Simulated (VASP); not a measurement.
# NbAs2: structure and properties in VASP

How well does optB86b-vdW reproduce what experiment finds for NbAs2? The cell is relaxed first, and properties follow on it. The steps: relaxing cell and atoms (optB86b-vdW), single point with fields (optB86b-vdW), bands along the symmetry lines (optB86b-vdW), density of states (optB86b-vdW), zone-centre phonons (optB86b-vdW), bands along the symmetry lines (optB86b-vdW + SOC) and band structure (optB86b-vdW), changed input. The start is a cell from a database of measured crystal structures.

Program: VASP 6.6.1. Level of theory: optB86b-vdW; plane waves and PAW (Nb_sv, As), in the first sound run; inputs show where later runs differ. Results are calculated unless marked as measured.

**Measured values to reproduce.**

“Negative Magnetoresistance in Topological Semimetals of Transition-Metal Dipnictides with Nontrivial Z2 Indices” (2016, arxiv:1603.04056) reports for NbAs2, monoclinic C12/m1, by powder XRD, Rietveld refinement (crystals grown by iodine vapour transport, ground to powder): lattice constant a (a of the conventional monoclinic cell) 9.3556 Å [measurement temperature not stated; uncertainty printed as (0)]; lattice constant c (c of the conventional monoclinic cell) 7.7967 ± 0.0002 Å [measurement temperature not stated].

The database entry behind the starting cell differs from later determinations by our own check (b about 0.4 % long), so it need not match the best structure at ambient conditions.

## (1) Starting point

Before any relaxation, the start is as follows. The structure is monoclinic, space group C2/m (No. 12). The conventional cell has a = 9.368 Å, b = 3.396 Å, c = 7.799 Å, α = 90.00°, β = 119.42°, γ = 90.00°. Nearest to Nb lie 8 As at 2.66 to 2.74 Å. Nearest to As lie 5 Nb at 2.70 to 2.74 Å. As has 1 As at 2.44 Å and 3 Nb at 2.66 to 2.67 Å nearest. Farther neighbours are not listed.

## (2) Relaxing cell and atoms (optB86b-vdW)

The start need not lie at this functional's minimum. ISIF = 3 frees volume, shape and positions, and EDIFFG sets the threshold on forces and stress at which the search stops. optB86b-vdW pairs nonlocal correlation with a less repulsive exchange of B86b form. LUSE_VDW switches on a nonlocal correlation term for dispersion.

Input file INCAR:

```
SYSTEM = NbAs2
PREC = Accurate
ENCUT = 400
EDIFF = 1E-06
NELM = 100
ISMEAR = 0
SIGMA = 0.05
LREAL = .FALSE.
ALGO = Normal
GGA = MK
AGGAC = 0
LUSE_VDW = .TRUE.
PARAM1 = 0.1234
PARAM2 = 1
LASPH = .TRUE.
NBANDS = 29
LORBIT = 11
LWAVE = .FALSE.
LCHARG = .FALSE.
KPAR = 4
IBRION = 2
NSW = 60
ISIF = 3
EDIFFG = -0.01
```

Input file POSCAR:

```
NbAs2
1.0
    0.0000000000     -3.3960000000      0.0000000000
   -4.6840000000      1.6980000000      0.0000000000
   -0.8530700972      1.6980000000     -6.7932596800
Nb As
2 4
Direct
    0.8426000000      0.8817000000      0.8035000000
    0.1574000000      0.1183000000      0.1965000000
    0.5941000000      0.2966000000      0.8916000000
    0.4059000000      0.7034000000      0.1084000000
    0.1400000000      0.7520000000      0.5280000000
    0.8600000000      0.2480000000      0.4720000000
```

Input file KPOINTS:

```
Automatic mesh
0
Gamma
7 7 7
0 0 0
```

The projector-augmented-wave data sets are Nb_sv and As (PBE family, release 64).

Run with:

```console
$ mpirun -np 4 vasp_std
```

Log:

```text
[banner, memory and clock lines left out]
running    4 mpi-ranks, on    1 nodes
 distrk:  each k-point on    1 cores,    4 groups
 distr:  one band on    1 cores,    1 groups

 POSCAR found type information on POSCAR NbAs
 POSCAR found :  2 types and       6 ions
|                                                                             |
|               ----> ADVICE to this user running VASP <----                  |
|                                                                             |
|     You have switched on vdW-DFT.                                           |
|     This routine was written and supplied by Jiri Klimes. We recommend      |
|     that you carefully read and cite the following publications:            |
|       J. Klimes, D.R. Bowler, A. Michelides                                 |
|          J. Phys.: Cond Matt. 22 022201 (2010)                              |
|       J. Klimes, D.R. Bowler, A. Michelides                                 |
|          Phys. Rev. B. 83, 195131 (2011)                                    |
|     and references therein.                                                 |
|                                                                             |

|                                                                             |
|               ----> ADVICE to this user running VASP <----                  |
|                                                                             |
|     You enforced a specific xc type in the INCAR file but a different       |
|     [... a line on the potential file left out ...]
|     I HOPE YOU KNOW WHAT YOU ARE DOING!                                     |
|                                                                             |

 LDA part: xc-table for (Slater+PW92), standard interpolation
 POSCAR, INCAR and KPOINTS ok, starting setup
 FFT: planning ... GRIDC
 FFT: planning ... GRID_SOFT
 FFT: planning ... GRID
 WAVECAR not read
 entering main loop
       N       E                     dE             d eps       ncg     rms          rms(c)
DAV:   1     0.346927293454E+03    0.34693E+03   -0.20325E+04  5880   0.123E+03
DAV:   2    -0.338462001865E+01   -0.35031E+03   -0.34011E+03  7590   0.420E+02
DAV:   3    -0.306863640282E+02   -0.27302E+02   -0.26777E+02  9403   0.900E+01
DAV:   4    -0.330945608545E+02   -0.24082E+01   -0.23972E+01  9416   0.243E+01
DAV:   5    -0.331583576788E+02   -0.63797E-01   -0.63666E-01  9015   0.369E+00    0.116E+01
DAV:   6    -0.316529578869E+02    0.15054E+01   -0.12540E+01  8768   0.183E+01    0.404E+00
DAV:   7    -0.314278874465E+02    0.22507E+00   -0.18751E+00  9167   0.712E+00    0.289E+00
DAV:   8    -0.314025179985E+02    0.25369E-01   -0.18472E-01  8024   0.286E+00    0.732E-01
DAV:   9    -0.314045256401E+02   -0.20076E-02   -0.32778E-02 10233   0.957E-01    0.383E-01
DAV:  10    -0.314045437560E+02   -0.18116E-04   -0.57297E-03  8880   0.519E-01    0.717E-02
DAV:  11    -0.314045278603E+02    0.15896E-04   -0.41952E-04  9015   0.140E-01    0.301E-02
DAV:  12    -0.314045324603E+02   -0.46000E-05   -0.41919E-05  7227   0.437E-02    0.675E-03
DAV:  13    -0.314045322818E+02    0.17856E-06   -0.76258E-06  7863   0.131E-02
   1 F= -.31404532E+02 E0= -.31404248E+02  d E =-.314045E+02
 curvature:   0.00 expect dE= 0.000E+00 dE for cont linesearch  0.000E+00
 trial: gam= 0.00000 g(F)=  0.338E-02 g(S)=  0.236E-01 ort = 0.000E+00 (trialstep = 0.100E+01)
 search vector abs. value=  0.270E-01
 bond charge predicted
       N       E                     dE             d eps       ncg     rms          rms(c)
DAV:   1    -0.315430342870E+02   -0.13850E+00   -0.47834E+00  7610   0.199E+01    0.256E+00
DAV:   2    -0.314352585196E+02    0.10778E+00   -0.82294E-01  9129   0.682E+00    0.104E+00
DAV:   3    -0.314091786263E+02    0.26080E-01   -0.75912E-02  7677   0.134E+00    0.565E-01
DAV:   4    -0.314028295953E+02    0.63490E-02   -0.47527E-02 10612   0.134E+00    0.319E-01
DAV:   5    -0.314035917111E+02   -0.76212E-03   -0.23567E-03  7260   0.314E-01    0.199E-01
DAV:   6    -0.314044364233E+02   -0.84471E-03   -0.20187E-03 10790   0.215E-01    0.184E-02
DAV:   7    -0.314044411811E+02   -0.47578E-05   -0.13612E-04  8533   0.777E-02    0.148E-02
DAV:   8    -0.314044413049E+02   -0.12377E-06   -0.14428E-05  9843   0.226E-02    0.698E-03
DAV:   9    -0.314044407145E+02    0.59036E-06   -0.57063E-07  4400   0.735E-03
   2 F= -.31404441E+02 E0= -.31404100E+02  d E =0.915673E-04
[...]
3 F= -.31411178E+02 E0= -.31410879E+02  d E =-.664581E-02
[...]
4 F= -.31411956E+02 E0= -.31411649E+02  d E =-.778010E-03
[...]
5 F= -.31411966E+02 E0= -.31411660E+02  d E =-.788003E-03
[...]
6 F= -.31412121E+02 E0= -.31411819E+02  d E =-.154906E-03
[...]
7 F= -.31412127E+02 E0= -.31411826E+02  d E =-.160869E-03
 curvature:  -0.68 expect dE=-0.195E-04 dE for cont linesearch -0.452E-08
 trial: gam= 0.05503 g(F)=  0.162E-04 g(S)=  0.124E-04 ort =-0.175E-05 (trialstep = 0.924E+00)
 search vector abs. value=  0.298E-04
 bond charge predicted
       N       E                     dE             d eps       ncg     rms          rms(c)
DAV:   1    -0.314121538982E+02   -0.26733E-04   -0.19426E-03  5910   0.322E-01    0.243E-02
DAV:   2    -0.314121486352E+02    0.52630E-05   -0.13144E-04  7166   0.832E-02    0.130E-02
DAV:   3    -0.314121438866E+02    0.47486E-05   -0.14930E-05  8774   0.273E-02    0.340E-03
DAV:   4    -0.314121437067E+02    0.17992E-06   -0.13431E-06  4468   0.795E-03
   8 F= -.31412144E+02 E0= -.31411843E+02  d E =-.167416E-04
 trial-energy change:   -0.000017  1 .order   -0.000017   -0.000026   -0.000008
 step:   1.3357(harm=  1.3357)  dis= 0.00069  next Energy=   -31.412146 (dE=-0.190E-04)
 reached required accuracy - stopping structural energy minimisation
```

Elapsed: 4 min, on 4 MPI ranks of AMD EPYC 9R45, shared host; peak memory 2.1 GiB; 16 min of CPU time.

Lines that name or quote the potential files are left out of all logs, and their timing lines are given in words.

Parts of OUTCAR (step 2):

```text
ion  position               nearest neighbor table
   1  0.843  0.882  0.803-   5 2.66   5 2.66   6 2.67   3 2.70   3 2.70   3 2.73   4 2.74   4 2.74
                             2 3.04
   2  0.157  0.118  0.197-   6 2.66   6 2.66   5 2.67   4 2.70   4 2.70   4 2.73   3 2.74   3 2.74
                             1 3.04
   3  0.594  0.297  0.892-   1 2.70   1 2.70   1 2.73   2 2.74   2 2.74
   4  0.406  0.703  0.108-   2 2.70   2 2.70   2 2.73   1 2.74   1 2.74
   5  0.140  0.752  0.528-   6 2.44   1 2.66   1 2.66   2 2.67   6 2.86   6 2.86
   6  0.860  0.248  0.472-   5 2.44   2 2.66   2 2.66   1 2.67   5 2.86   5 2.86

  LATTYP: Found a base centered monoclinic cell.
 ALAT       =     9.3680000000
 B/A-ratio  =     0.3625106746
 C/A-ratio  =     0.8325149445
 COS(beta)  =    -0.4912078347

 Subroutine GETGRP returns: Found  4 space group operations
 (whereof  4 operations were pure point group operations)

The static configuration has the point symmetry C_2h.

 Found    100 irreducible k-points:

   k-points           NKPTS =    100   k-points in BZ     NKDIM =    100   number of bands    NBANDS=     29

   dimension x,y,z NGX =    24 NGY =   32 NGZ =   48
   dimension x,y,z NGXF=    48 NGYF=   64 NGZF=   96

   ENCUT  =  400.0 eV  29.40 Ry    5.42 a.u.   5.54  8.12 11.50*2*pi/ulx,y,z

   NELECT =      46.0000    total number of electrons

 k-points in reciprocal lattice and weights: Automatic mesh
   0.00000000  0.00000000  0.00000000       0.003
   0.14285714 -0.00000000  0.00000000       0.012
   0.28571429  0.00000000 -0.00000000       0.012
   0.42857143  0.00000000  0.00000000       0.012
   0.00000000  0.14285714 -0.00000000       0.006
   0.14285714  0.14285714  0.00000000       0.012
   0.28571429  0.14285714 -0.00000000       0.012
   0.42857143  0.14285714  0.00000000       0.012
  -0.42857143  0.14285714 -0.00000000       0.012
[...]
0.00000000 -0.28571429  0.42857143       0.006
   0.00000000 -0.14285714  0.42857143       0.006

 average (electrostatic) potential at core
       1 -80.6601       2 -80.6601       3 -46.3148       4 -46.3148       5 -46.5571
       6 -46.5571

 E-fermi :   8.0126

 k-point     1 :       0.0000    0.0000    0.0000
  band No.  band energies     occupation
    ...
     19       6.3443      2.00000
     20       6.3522      2.00000
     21       6.9746      2.00000
     22       7.2278      2.00000
     23       7.8560      1.99999
     24       8.8747      0.00000
     25       9.2787      0.00000
     26      10.0402      0.00000
     27      10.8779      0.00000
     28      10.9319      0.00000
    ...

 k-point     2 :       0.1429   -0.0000    0.0000
  band No.  band energies     occupation
    ...
     19       6.0935      2.00000
     20       6.3039      2.00000
     21       6.6395      2.00000
     22       6.8276      2.00000
     23       7.7346      2.00000
     24       9.1449      0.00000
     25       9.2841      0.00000
     26       9.8429      0.00000
     27      10.3097      0.00000
     28      10.9456      0.00000
    ...

 k-point     3 :       0.2857    0.0000   -0.0000
  band No.  band energies     occupation
    ...
     19       5.8111      2.00000
     20       5.9983      2.00000
     21       6.4048      2.00000
     22       6.4838      2.00000
     23       7.1829      2.00000
     24       9.0740      0.00000
     25       9.4419      0.00000
     26      10.0282      0.00000
     27      10.3580      0.00000
     28      10.7231      0.00000
    ...

Total vdW correction in eV:      5.8307452

  Total        0.0071208     -0.0016948     -0.0134540      0.0000000      0.0000000     -0.0016851
  in kB        0.1046933     -0.0249179     -0.1978069      0.0000000      0.0000000     -0.0247756
  external PRESSURE =      -0.0393438 kB  Pullay stress =       0.0000000 kB

  energy-cutoff  :      400.00
  volume of cell :      108.97
      direct lattice vectors                 reciprocal lattice vectors
     0.000000000 -3.395426990  0.000000000    -0.106128182 -0.294513769 -0.060035281
    -4.711377230  1.697713495  0.000164894    -0.212251226  0.000000000  0.026727880
    -0.857809676  1.697713495 -6.812031430    -0.000005138  0.000000000 -0.146798441

 POSITION                                       TOTAL-FORCE (eV/Angst)
 -----------------------------------------------------------------------------------
     -4.84364      0.00000     -5.47973        -0.001616      0.000000     -0.001766
     -0.72554     -0.00000     -1.33213         0.001616     -0.000000      0.001766
     -2.16324      0.00000     -6.07128        -0.001633     -0.000000      0.005629
     -3.40594      0.00000     -0.74059         0.001633      0.000000     -0.005629
     -4.00510      1.69771     -3.60048         0.003220     -0.000000     -0.003579
     -1.56408     -1.69771     -3.21139        -0.003220      0.000000      0.003579
 -----------------------------------------------------------------------------------
    total drift:                                0.000000     -0.000000      0.000000

  FREE ENERGIE OF THE ION-ELECTRON SYSTEM (eV)
  ---------------------------------------------------
  free  energy   TOTEN  =       -31.4121437067 eV

  energy  without entropy=      -31.4115417606  energy(sigma->0) =      -31.41184273

Total vdW correction in eV:      5.8307434

 reached required accuracy - stopping structural energy minimisation

 total charge
# of ion       s       p       d       tot
------------------------------------------
    1        2.156   6.017   2.484  10.656
    2        2.156   6.017   2.484  10.656
    3        1.231   1.521   0.055   2.807
    4        1.231   1.521   0.055   2.807
    5        1.242   1.492   0.061   2.795
    6        1.242   1.492   0.061   2.795
--------------------------------------------------
tot          9.257  18.059   5.199  32.515

[... 3 further parts left out ...]
```

The PAW data sets were made with PBE, which is usual practice but a small mismatch for other functionals. The run keeps the 4 symmetry operations of its start, so it cannot find a distortion of lower symmetry.

The steps of the relaxation:

```csv
step,energy less that of the first step (eV),largest force (eV/Å),pressure (GPa),volume (Å³)
1,0.0000,0.1553,1.23,108.06
2,0.0001,0.0567,-1.63,110.23
3,-0.0066,0.0910,-0.23,109.13
4,-0.0074,0.0270,0.08,108.91
5,-0.0074,0.0239,0.05,108.93
6,-0.0076,0.0130,0.01,108.97
7,-0.0076,0.0104,0.00,108.98
8,-0.0076,0.0059,0.00,108.97
```

| cell as run | before | after | change |
| --- | --- | --- | --- |
| a (Å) | 3.396 | 3.395 | -0.0 % |
| b (Å) | 4.982 | 5.008 | +0.5 % |
| c (Å) | 7.054 | 7.073 | +0.3 % |
| α (°) | 78.71 | 78.73 | +0.0 % |
| β (°) | 103.93 | 103.89 | -0.0 % |
| γ (°) | 109.93 | 109.82 | -0.1 % |
| volume (Å³/atom) | 18.01 | 18.16 | +0.8 % |

The relaxed structure:

```xyz
6
Lattice="0.0000 -3.3954 0.0000 -4.7114 1.6977 0.0002 -0.8578 1.6977 -6.8120" Properties=species:S:1:pos:R:3 pbc="T T T"
Nb   -4.8436    0.0000   -5.4797
Nb   -0.7255    0.0000   -1.3321
As   -2.1632    0.0000   -6.0713
As   -3.4059    0.0000   -0.7406
As   -4.0051    1.6977   -3.6005
As   -1.5641   -1.6977   -3.2114
```

Numbers from this step:

| Property | Result |
| --- | --- |
| electrons | 46 |
| bands | 29 |
| irreducible k-points | 100 |
| symmetry operations | 4 |
| free energy (TOTEN) | -31.41 eV |
| energy at zero smearing | -31.41 eV |
| Fermi energy | 8.013 eV |
| pressure | -0.003934 GPa |
| metallic | yes |
| SCF cycles over all ionic steps | 55 |

It ends with a largest force of 0.006 eV/Å and a pressure of 0.00 GPa. The volume lies +0.8 % from that of the database's start.

(Continued in part 2 of 5.)

[Lines on the potential files, build, host, timing and source positions are cut from VASP's logs without a mark.]

[Logs are printed without paths, hosts, clocks, repeated set-up lines and the standing remarks that a program may print on its own settings, such as how far it seeks lower states.]

[Hosts, paths, dates, database ids (printed as entryN), source tags and the programs' standing remarks are cut or masked in the printed files.]

[A measured line is paired with the nearest computed mode of its activity, which favours agreement.]

[In band tables of VASP the shares of atoms and orbitals are scaled to a sum of 1 inside the atoms' spheres.]
